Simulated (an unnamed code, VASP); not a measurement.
# Cross-check of SnS2 between VASP and the unnamed code, part 2 of 2

One calculation is typed for both programs; each brings its own data sets. How far apart do they land? The cell is taken from a series of runs on this material, whose earlier steps may have relaxed, scaled, displaced or heated it; both programs get it as it stands.

VASP 6.6.1 and the unnamed code.

So far: Set-up; the unnamed code: dielectric response, LDA.

### 3. VASP: dielectric response, LDA

Level of this step: LDA; plane waves and PAW (Sn_d, S) (VASP).

The same cell, functional (in two slightly different forms) and mesh now go to VASP, with its own data sets.

Lines of VASP's logs that name or quote its potential files are left out.

Contents of INCAR:

```
SYSTEM = SnS2
PREC = Accurate
ENCUT = 400
EDIFF = 1E-08
NELM = 120
ISMEAR = 0
SIGMA = 0.01
LREAL = .FALSE.
ALGO = Normal
GGA = CA
NBANDS = 32
LORBIT = 11
LWAVE = .FALSE.
LCHARG = .FALSE.
ISIF = 2
LEPSILON = .TRUE.
LASPH = .TRUE.
GGA_COMPAT = .FALSE.
EFERMI = MIDGAP
KPAR = 2
```

Contents of POSCAR:

```
SnS2
1.0
   -2.9632485248      2.9632485248      4.9111193577
    2.9632485248     -2.9632485248      4.9111193577
    2.9632485248      2.9632485248     -4.9111193577
Sn S
2 4
Direct
    0.7500000000      0.2500000000      0.5000000000
    0.0000000000      0.0000000000      0.0000000000
    0.8750000000      0.8802620000      0.5052620000
    0.1197380000      0.6250000000      0.9947380000
    0.3750000000      0.3697380000      0.4947380000
    0.6302620000      0.1250000000      0.0052620000
```

Contents of KPOINTS:

```
Automatic mesh
0
Gamma
6 6 6
0 0 0
```

The projector-augmented-wave data sets are Sn_d and S (LDA family, release 64).

On the command line:

```console
> mpirun -np 2 vasp_std
```

Numbers of over 12 decimals in the logs are rounded to 6 here.

What it wrote:

```text
[banner, memory and clock lines left out]
running    2 mpi-ranks, on    1 nodes
 distrk:  each k-point on    1 cores,    2 groups
 distr:  one band on    1 cores,    1 groups

 POSCAR found type information on POSCAR SnS
 POSCAR found :  2 types and       6 ions
 LDA part: xc-table for (Slater(with rela. corr.)+CA(PZ))
 , standard interpolation
 POSCAR, INCAR and KPOINTS ok, starting setup
 FFT: planning ... GRIDC
 FFT: planning ... GRID_SOFT
 FFT: planning ... GRID
 WAVECAR not read
 entering main loop
       N       E                     dE             d eps       ncg     rms          rms(c)
DAV:   1     0.459210895445E+03    0.45921E+03   -0.20760E+04  1928   0.153E+03
DAV:   2     0.402522587142E+02   -0.41896E+03   -0.40809E+03  2024   0.424E+02
DAV:   3    -0.271326147384E+02   -0.67385E+02   -0.66533E+02  2352   0.164E+02
DAV:   4    -0.305143796219E+02   -0.33818E+01   -0.33621E+01  2280   0.420E+01
DAV:   5    -0.306408478144E+02   -0.12647E+00   -0.12642E+00  2856   0.785E+00    0.124E+01
DAV:   6    -0.293644330122E+02    0.12764E+01   -0.24489E+00  2704   0.141E+01    0.902E+00
DAV:   7    -0.292531792225E+02    0.11125E+00   -0.61682E-01  2456   0.384E+00    0.299E+00
DAV:   8    -0.292355428012E+02    0.17636E-01   -0.72086E-02  2720   0.226E+00    0.816E-01
DAV:   9    -0.292341078888E+02    0.14349E-02   -0.78387E-03  2816   0.683E-01    0.172E-01
DAV:  10    -0.292341274426E+02   -0.19554E-04   -0.70131E-04  2328   0.165E-01    0.131E-01
DAV:  11    -0.292341631149E+02   -0.35672E-04   -0.14403E-04  2544   0.606E-02    0.347E-02
DAV:  12    -0.292341582693E+02    0.48456E-05   -0.36063E-05  2648   0.356E-02    0.148E-02
DAV:  13    -0.292341586989E+02   -0.42966E-06   -0.68394E-06  2768   0.237E-02    0.379E-03
DAV:  14    -0.292341587539E+02   -0.54965E-07   -0.64718E-07  2344   0.415E-03    0.123E-03
DAV:  15    -0.292341587626E+02   -0.86702E-08   -0.44968E-08  2024   0.126E-03
   1 F= -.29234159E+02 E0= -.29234159E+02  d E =0.000000E+00
 Linear response reoptimize wavefunctions to high precision
DAV:   1    -0.292341587626E+02    0.90949E-12   -0.49730E-09  1504   0.522E-04
DAV:   2    -0.292341587626E+02   -0.44565E-10   -0.83537E-10  1360   0.247E-04
 Linear response G [H, r] |phi>, progress :
  Direction:   1
       N       E                     dE             d eps       ncg     rms
RMM:   1    -0.843783884215E+02   -0.84378E+02    0.23418E+03  2170   0.399E+02
RMM:   2    -0.163329826718E+03   -0.78951E+02   -0.19532E+02  3956   0.554E+01
RMM:   3    -0.165728133784E+03   -0.23983E+01   -0.73075E+00  3661   0.169E+01
RMM:   4    -0.166029727938E+03   -0.30159E+00   -0.11641E+00  4041   0.552E+00
RMM:   5    -0.166035747898E+03   -0.60200E-02   -0.19278E-01  4092   0.224E+00
RMM:   6    -0.166043283642E+03   -0.75357E-02   -0.56864E-02  4296   0.882E-01
RMM:   7    -0.166043369416E+03   -0.85774E-04   -0.97459E-03  4236   0.357E-01
RMM:   8    -0.166043640404E+03   -0.27099E-03    0.48494E-04  4402   0.135E-01
RMM:   9    -0.166043626909E+03    0.13495E-04    0.20814E-03  4407   0.506E-02
RMM:  10    -0.166043626825E+03    0.83812E-07    0.13660E-03  4483   0.213E-02
RMM:  11    -0.166043608983E+03    0.17843E-04    0.16551E-04  4456   0.974E-03
RMM:  12    -0.166043603722E+03    0.52609E-05    0.23740E-05  4259   0.480E-03
RMM:  13    -0.166043603735E+03   -0.12903E-07    0.57131E-05  3908   0.284E-03
RMM:  14    -0.166043601597E+03    0.21374E-05   -0.14408E-05  3685   0.207E-03
RMM:  15    -0.166043604912E+03   -0.33145E-05    0.40517E-05  3571   0.176E-03
RMM:  16    -0.166043606815E+03   -0.19030E-05   -0.64698E-05  3366   0.163E-03
RMM:  17    -0.166043606651E+03    0.16350E-06    0.16405E-05  3331   0.158E-03
RMM:  18    -0.166043609262E+03   -0.26113E-05   -0.51376E-05  3268   0.156E-03
RMM:  19    -0.166043606218E+03    0.30446E-05    0.38901E-05  3242   0.155E-03
 Linear response G [H, r] |phi>, progress :
  Direction:   2
       N       E                     dE             d eps       ncg     rms
RMM:   1    -0.838669896708E+02   -0.83867E+02    0.23533E+03  2157   0.400E+02
RMM:   2    -0.162383733297E+03   -0.78517E+02   -0.19606E+02  3939   0.556E+01
RMM:   3    -0.164979611627E+03   -0.25959E+01   -0.84378E+00  3687   0.175E+01
RMM:   4    -0.165309976977E+03   -0.33037E+00   -0.12969E+00  4018   0.574E+00
RMM:   5    -0.165318932251E+03   -0.89553E-02   -0.22435E-01  4117   0.232E+00
RMM:   6    -0.165326161910E+03   -0.72297E-02   -0.59198E-02  4271   0.921E-01
RMM:   7    -0.165326893705E+03   -0.73180E-03   -0.14246E-02  4266   0.375E-01
RMM:   8    -0.165326807034E+03    0.86671E-04   -0.14364E-03  4348   0.138E-01
RMM:   9    -0.165326835546E+03   -0.28512E-04    0.80022E-04  4411   0.527E-02
RMM:  10    -0.165326836566E+03   -0.10205E-05    0.10553E-04  4467   0.219E-02
RMM:  11    -0.165326849446E+03   -0.12880E-04   -0.15080E-04  4478   0.959E-03
RMM:  12    -0.165326847175E+03    0.22714E-05   -0.14210E-04  4270   0.464E-03
[...]
RMM:   9    -0.292312818997E+01   -0.71525E-07   -0.11444E-07  3966   0.133E-03
RMM:  10    -0.292312821274E+01   -0.22767E-07    0.42740E-07  3107   0.527E-04
RMM:  11    -0.292312821030E+01    0.24383E-08    0.12167E-07  2557   0.261E-04
RMM:  12    -0.292312821246E+01   -0.21622E-08   -0.34489E-07  2132   0.173E-04
RMM:  13    -0.292312821713E+01   -0.46708E-08    0.39216E-07  1915   0.138E-04
[...]
RMM:  11    -0.265839577472E+01    0.52420E-08   -0.34506E-07  2580   0.222E-04
RMM:  12    -0.265839577844E+01   -0.37193E-08   -0.53905E-07  2057   0.144E-04
RMM:  13    -0.265839577810E+01    0.33308E-09    0.20255E-07  1866   0.119E-04
RMM:  14    -0.265839577682E+01    0.12846E-08   -0.29726E-07  1687   0.109E-04
RMM:  15    -0.265839577870E+01   -0.18770E-08    0.15882E-07  1599   0.103E-04
RMM:  16    -0.265839577569E+01    0.30076E-08   -0.38524E-07  1534   0.100E-04
RMM:  17    -0.265839577882E+01   -0.31335E-08   -0.25712E-07  1502   0.986E-05
RMM:  18    -0.265839577413E+01    0.46950E-08   -0.22048E-07  1486   0.975E-05
 change of polarisation eV/A/(eV/A) component  3 :    -0.149    -0.129     5.317
 dielectric tensor                  component  3 :    -0.156    -0.135     6.577
 Linear response to external field, progress :
  Direction:   1
       N       E                     dE             d eps       ncg     rms          rms(c)
RMM:   1    -0.590274111795E+00   -0.59027E+00    0.93669E+00  5157   0.138E+01
RMM:   2    -0.281830432278E+01   -0.22280E+01   -0.13279E+00  8724   0.358E+00    0.408E+00
RMM:   3    -0.224530911690E+01    0.57300E+00   -0.10227E+00  8544   0.315E+00    0.149E+00
RMM:   4    -0.225779580514E+01   -0.12487E-01   -0.22076E-01  9506   0.151E+00    0.808E-01
RMM:   5    -0.229169390269E+01   -0.33898E-01   -0.32710E-02  8624   0.659E-01    0.209E-01
RMM:   6    -0.230947073709E+01   -0.17777E-01   -0.44931E-03  9197   0.245E-01    0.105E-01
RMM:   7    -0.231502078125E+01   -0.55500E-02   -0.73182E-04  8229   0.979E-02    0.440E-02
RMM:   8    -0.231676722975E+01   -0.17464E-02   -0.20516E-04  8359   0.427E-02    0.267E-02
RMM:   9    -0.231685224315E+01   -0.85013E-04   -0.84056E-05  8730   0.209E-02    0.496E-03
RMM:  10    -0.231692000709E+01   -0.67764E-04   -0.87373E-05  8582   0.661E-03    0.319E-03
RMM:  11    -0.231691260539E+01    0.74017E-05    0.21767E-05  9197   0.205E-03    0.704E-04
RMM:  12    -0.231690302174E+01    0.95837E-05   -0.31797E-06  9085   0.827E-04    0.490E-04
RMM:  13    -0.231690533824E+01   -0.23165E-05   -0.77110E-06  9329   0.347E-04    0.230E-04
RMM:  14    -0.231690490776E+01    0.43048E-06   -0.33546E-08  8032   0.191E-04    0.156E-04
RMM:  15    -0.231690503563E+01   -0.12786E-06   -0.46466E-06  6638   0.122E-04    0.342E-05
RMM:  16    -0.231690505238E+01   -0.16751E-07   -0.54995E-06  4371   0.969E-05    0.297E-05
RMM:  17    -0.231690489099E+01    0.16139E-06   -0.47830E-06  3958   0.944E-05    0.957E-06
 change of polarisation eV/A/(eV/A) component  1 :     4.333     0.006    -0.112
 dielectric tensor                  component  1 :     5.545     0.007    -0.118
 Linear response to external field, progress :
  Direction:   2
       N       E                     dE             d eps       ncg     rms          rms(c)
RMM:   1    -0.590280813839E+00   -0.59028E+00    0.93668E+00  5157   0.138E+01
RMM:   2    -0.281828099409E+01   -0.22280E+01   -0.13277E+00  8724   0.358E+00    0.408E+00
RMM:   3    -0.224535542036E+01    0.57293E+00   -0.10231E+00  8544   0.315E+00    0.149E+00
RMM:   4    -0.225384859821E+01   -0.84932E-02   -0.18113E-01  9513   0.151E+00    0.808E-01
RMM:   5    -0.229148373328E+01   -0.37635E-01   -0.30722E-02  8620   0.658E-01    0.209E-01
RMM:   6    -0.230913293182E+01   -0.17649E-01   -0.87021E-04  9201   0.245E-01    0.105E-01
RMM:   7    -0.231507324929E+01   -0.59403E-02   -0.13426E-03  8230   0.977E-02    0.442E-02
RMM:   8    -0.231678354647E+01   -0.17103E-02   -0.30267E-04  8358   0.426E-02    0.267E-02
RMM:   9    -0.231683969600E+01   -0.56150E-04    0.10791E-04  8724   0.208E-02    0.484E-03
RMM:  10    -0.231690256690E+01   -0.62871E-04    0.14848E-04  8578   0.655E-03    0.314E-03
RMM:  11    -0.231691461479E+01   -0.12048E-04    0.20568E-05  9233   0.203E-03    0.710E-04
RMM:  12    -0.231690891198E+01    0.57028E-05   -0.24253E-05  9105   0.832E-04    0.484E-04
RMM:  13    -0.231690841392E+01    0.49807E-06   -0.13013E-06  9302   0.348E-04    0.224E-04
RMM:  14    -0.231690872951E+01   -0.31560E-06    0.84109E-07  7988   0.189E-04    0.152E-04
RMM:  15    -0.231690831146E+01    0.41805E-06    0.47187E-06  6652   0.122E-04    0.336E-05
RMM:  16    -0.231690851119E+01   -0.19972E-06    0.15220E-06  4343   0.961E-05    0.291E-05
RMM:  17    -0.231690842806E+01    0.83124E-07    0.12568E-06  3963   0.940E-05    0.105E-05
RMM:  18    -0.231690833819E+01    0.89868E-07    0.22881E-06  3598   0.924E-05    0.180E-06
 change of polarisation eV/A/(eV/A) component  2 :    -0.052     4.333    -0.025
 dielectric tensor                  component  2 :    -0.055     5.545    -0.027
 Linear response to external field, progress :
  Direction:   3
       N       E                     dE             d eps       ncg     rms          rms(c)
RMM:   1    -0.602801739257E+00   -0.60280E+00    0.83872E+00  3477   0.139E+01
RMM:   2    -0.262076997590E+01   -0.20180E+01   -0.15091E+00  5928   0.358E+00    0.311E+00
RMM:   3    -0.244755052226E+01    0.17322E+00   -0.23867E-01  5522   0.202E+00    0.159E+00
RMM:   4    -0.250559795892E+01   -0.58047E-01   -0.37700E-01  6190   0.191E+00    0.433E-01
RMM:   5    -0.251115595512E+01   -0.55580E-02   -0.37072E-02  5840   0.772E-01    0.245E-01
RMM:   6    -0.252866211769E+01   -0.17506E-01   -0.92136E-03  5509   0.409E-01    0.596E-02
RMM:   7    -0.252999436243E+01   -0.13322E-02   -0.94569E-04  6116   0.141E-01    0.492E-02
RMM:   8    -0.252962329788E+01    0.37106E-03   -0.55018E-04  6018   0.869E-02    0.205E-02
RMM:   9    -0.252983363396E+01   -0.21034E-03   -0.33360E-05  5573   0.294E-02    0.692E-03
RMM:  10    -0.253018660563E+01   -0.35297E-03   -0.36506E-05  6426   0.136E-02    0.201E-03
RMM:  11    -0.253017317050E+01    0.13435E-04   -0.88133E-06  6092   0.456E-03    0.144E-03
RMM:  12    -0.253016361714E+01    0.95534E-05   -0.16169E-06  6002   0.158E-03    0.825E-04
RMM:  13    -0.253013537764E+01    0.28240E-04   -0.98594E-07  6529   0.119E-03    0.870E-05
RMM:  14    -0.253013467326E+01    0.70438E-06    0.30822E-07  5868   0.399E-04    0.528E-05
RMM:  15    -0.253013842161E+01   -0.37483E-05    0.27039E-07  5106   0.202E-04    0.326E-05
RMM:  16    -0.253013721013E+01    0.12115E-05   -0.83286E-08  3710   0.109E-04    0.168E-05
RMM:  17    -0.253013696593E+01    0.24420E-06   -0.17468E-07  2757   0.907E-05    0.415E-06
 change of polarisation eV/A/(eV/A) component  3 :    -0.121    -0.059     4.735
 dielectric tensor                  component  3 :    -0.127    -0.062     5.967
 Born effective charges drift removed
```

Hardware: 2 MPI ranks of Intel Xeon 6975P-C (Granite Rapids), shared host.

From OUTCAR (step 3):

```text
ion  position               nearest neighbor table
   1  0.750  0.250  0.500-   3 2.41   4 2.41   5 2.41   6 2.41
   2  0.000  0.000  0.000-   3 2.41   4 2.41   5 2.41   6 2.41
   3  0.875  0.880  0.505-   1 2.41   2 2.41
   4  0.120  0.625  0.995-   1 2.41   2 2.41
   5  0.375  0.370  0.495-   1 2.41   2 2.41
   6  0.630  0.125  0.005-   1 2.41   2 2.41

  LATTYP: Found a body centered tetragonal cell.
 ALAT       =     5.9264970496
 C/A-ratio  =     1.6573430533

 Subroutine GETGRP returns: Found  8 space group operations
 (whereof  4 operations were pure point group operations)

The static configuration has the point symmetry S_4 .
 The point group associated with its full space group is D_2d.

 Found     30 irreducible k-points:

   k-points           NKPTS =     30   k-points in BZ     NKDIM =     30   number of bands    NBANDS=     32

   dimension x,y,z NGX =    42 NGY =   42 NGZ =   42
   dimension x,y,z NGXF=    84 NGYF=   84 NGZF=   84

   ENCUT  =  400.0 eV  29.40 Ry    5.42 a.u.  10.53 10.53 10.53*2*pi/ulx,y,z

   NELECT =      52.0000    total number of electrons

 k-points in reciprocal lattice and weights: Automatic mesh
   0.00000000  0.00000000  0.00000000       0.005
   0.16666667 -0.00000000  0.00000000       0.037
   0.33333333 -0.00000000  0.00000000       0.037
   0.50000000 -0.00000000  0.00000000       0.019
   0.16666667  0.16666667  0.00000000       0.037
   0.33333333  0.16666667  0.00000000       0.074
   0.50000000  0.16666667  0.00000000       0.074
  -0.33333333  0.16666667  0.00000000       0.074
  -0.16666667  0.16666667  0.00000000       0.019
[...]
-0.33333333 -0.33333333  0.33333333       0.009
   0.50000000  0.50000000  0.50000000       0.005

 average (electrostatic) potential at core
       1-104.0790       2-104.0790       3 -88.7444       4 -88.7444       5 -88.7444
       6 -88.7444

  Total       -1.7773499     -1.7773499     -1.7279556      0.0000000     -0.0000000      0.0000000
  in kB      -16.5084725    -16.5084725    -16.0496856      0.0000000     -0.0000000      0.0000000
  external PRESSURE =     -16.3555435 kB  Pullay stress =       0.0000000 kB

  energy-cutoff  :      400.00
  volume of cell :      172.50
      direct lattice vectors                 reciprocal lattice vectors
    -2.963248525  2.963248525  4.911119358     0.000000000  0.168733738  0.101809784
     2.963248525 -2.963248525  4.911119358     0.168733738  0.000000000  0.101809784
     2.963248525  2.963248525 -4.911119358     0.168733738  0.168733738  0.000000000

 POSITION                                       TOTAL-FORCE (eV/Angst)
 -----------------------------------------------------------------------------------
      0.00000      2.96325      2.45556         0.000000     -0.000000      0.000000
      0.00000      0.00000      0.00000         0.000000     -0.000000     -0.000000
      1.51281      1.48162      6.13890         0.062517     -0.000000      0.000000
      4.44487      1.45044     -1.22778         0.000000     -0.062517     -0.000000
      1.45044      1.48162      1.22778        -0.062517     -0.000000     -0.000000
     -1.48162      1.51281      3.68334         0.000000      0.062517      0.000000
 -----------------------------------------------------------------------------------
    total drift:                               -0.000005     -0.000005     -0.000007

 MACROSCOPIC STATIC DIELECTRIC TENSOR (including local field effects in DFT)
 ------------------------------------------------------
           5.544945     0.000000     0.000000
          -0.000000     5.544945     0.000000
          -0.000000     0.000000     5.967035
 ------------------------------------------------------

 PIEZOELECTRIC TENSOR (including local field effects)  for field in x, y, z        (C/m^2)
          XX          YY          ZZ          XY          YZ          ZX
  --------------------------------------------------------------------------------
  x     0.00000     0.00000     0.00000     0.00000    -0.27172     0.00000
  y     0.00000    -0.00000     0.00000     0.00000     0.00000    -0.27172
  z     0.00000     0.00000     0.00000    -0.49867     0.00000     0.00000

 BORN EFFECTIVE CHARGES (including local field effects) (in |e|, cummulative output)
 ---------------------------------------------------------------------------------
 ion    1
    1     3.00805     1.16463     0.00000
    2    -1.16463     3.00805    -0.00000
    3     0.00000     0.00000     3.39513
 ion    2
    1     3.00805    -1.16463     0.00000
    2     1.16463     3.00805    -0.00000
    3     0.00000     0.00000     3.39513
 ion    3
    1    -1.01834     0.00000    -0.00000
    2     0.00000    -1.98971     0.76641
    3     0.00000     0.82409    -1.69757
 ion    4
    1    -1.98971     0.00000    -0.76641
    2     0.00000    -1.01834     0.00000
    3    -0.82409     0.00000    -1.69757
 ion    5
    1    -1.01834     0.00000     0.00000
    2     0.00000    -1.98971    -0.76641
    3     0.00000    -0.82409    -1.69757
 ion    6
    1    -1.98971     0.00000     0.76641
    2     0.00000    -1.01834     0.00000
    3     0.82409     0.00000    -1.69757
```

### 4. Side by side

Known differences besides the potentials themselves: the two LDA forms differ slightly; fixed occupations in the unnamed code, narrow Gaussian smearing in VASP; VASP's response is taken on the typed mesh, the unnamed code refines its own for the field response alone; the cutoff is 420 eV in the unnamed code and 400 eV in VASP; VASP's log shows a relativistic correction to its local exchange, the unnamed code's none. Total energies have different zeros and are not compared.

Compared:

| quantity | unnamed code | VASP | difference |
| --- | --- | --- | --- |
| ε∞ xx | 5.61 | 5.54 | +1.21 % |
| ε∞ yy | 5.61 | 5.54 | +1.21 % |
| ε∞ zz | 6.04 | 5.97 | +1.23 % |
| Born charge of Sn1 (mean of the diagonal) (e) | 3.14 | 3.14 | 0.00 |
| Born charge of S3 (mean of the diagonal) (e) | -1.57 | -1.57 | 0.00 |

### 5. Results

| Property | Result |
| --- | --- |
| difference in ε∞ zz (dielectric response, LDA) | 1.2 % |

The difference in ε∞ zz is 1.2 % (dielectric response, LDA), within the 5 % picked in this series as the mark of a large difference. Such differences can come from data sets, numerical settings and the points named under the comparisons, not from the functional's error against experiment.

[Lines on the potential files, build, host, timing and source positions are cut from VASP's logs without a mark.]

[Logs are printed without paths, hosts, clocks, repeated set-up lines and the standing remarks that a program may print on its own settings, such as how far it seeks lower states.]

[Hosts, paths, dates, database ids (printed as entryN), source tags and the programs' standing remarks are cut or masked in the printed files.]

[VASP runs that did not converge can be left out without a line of their own.]
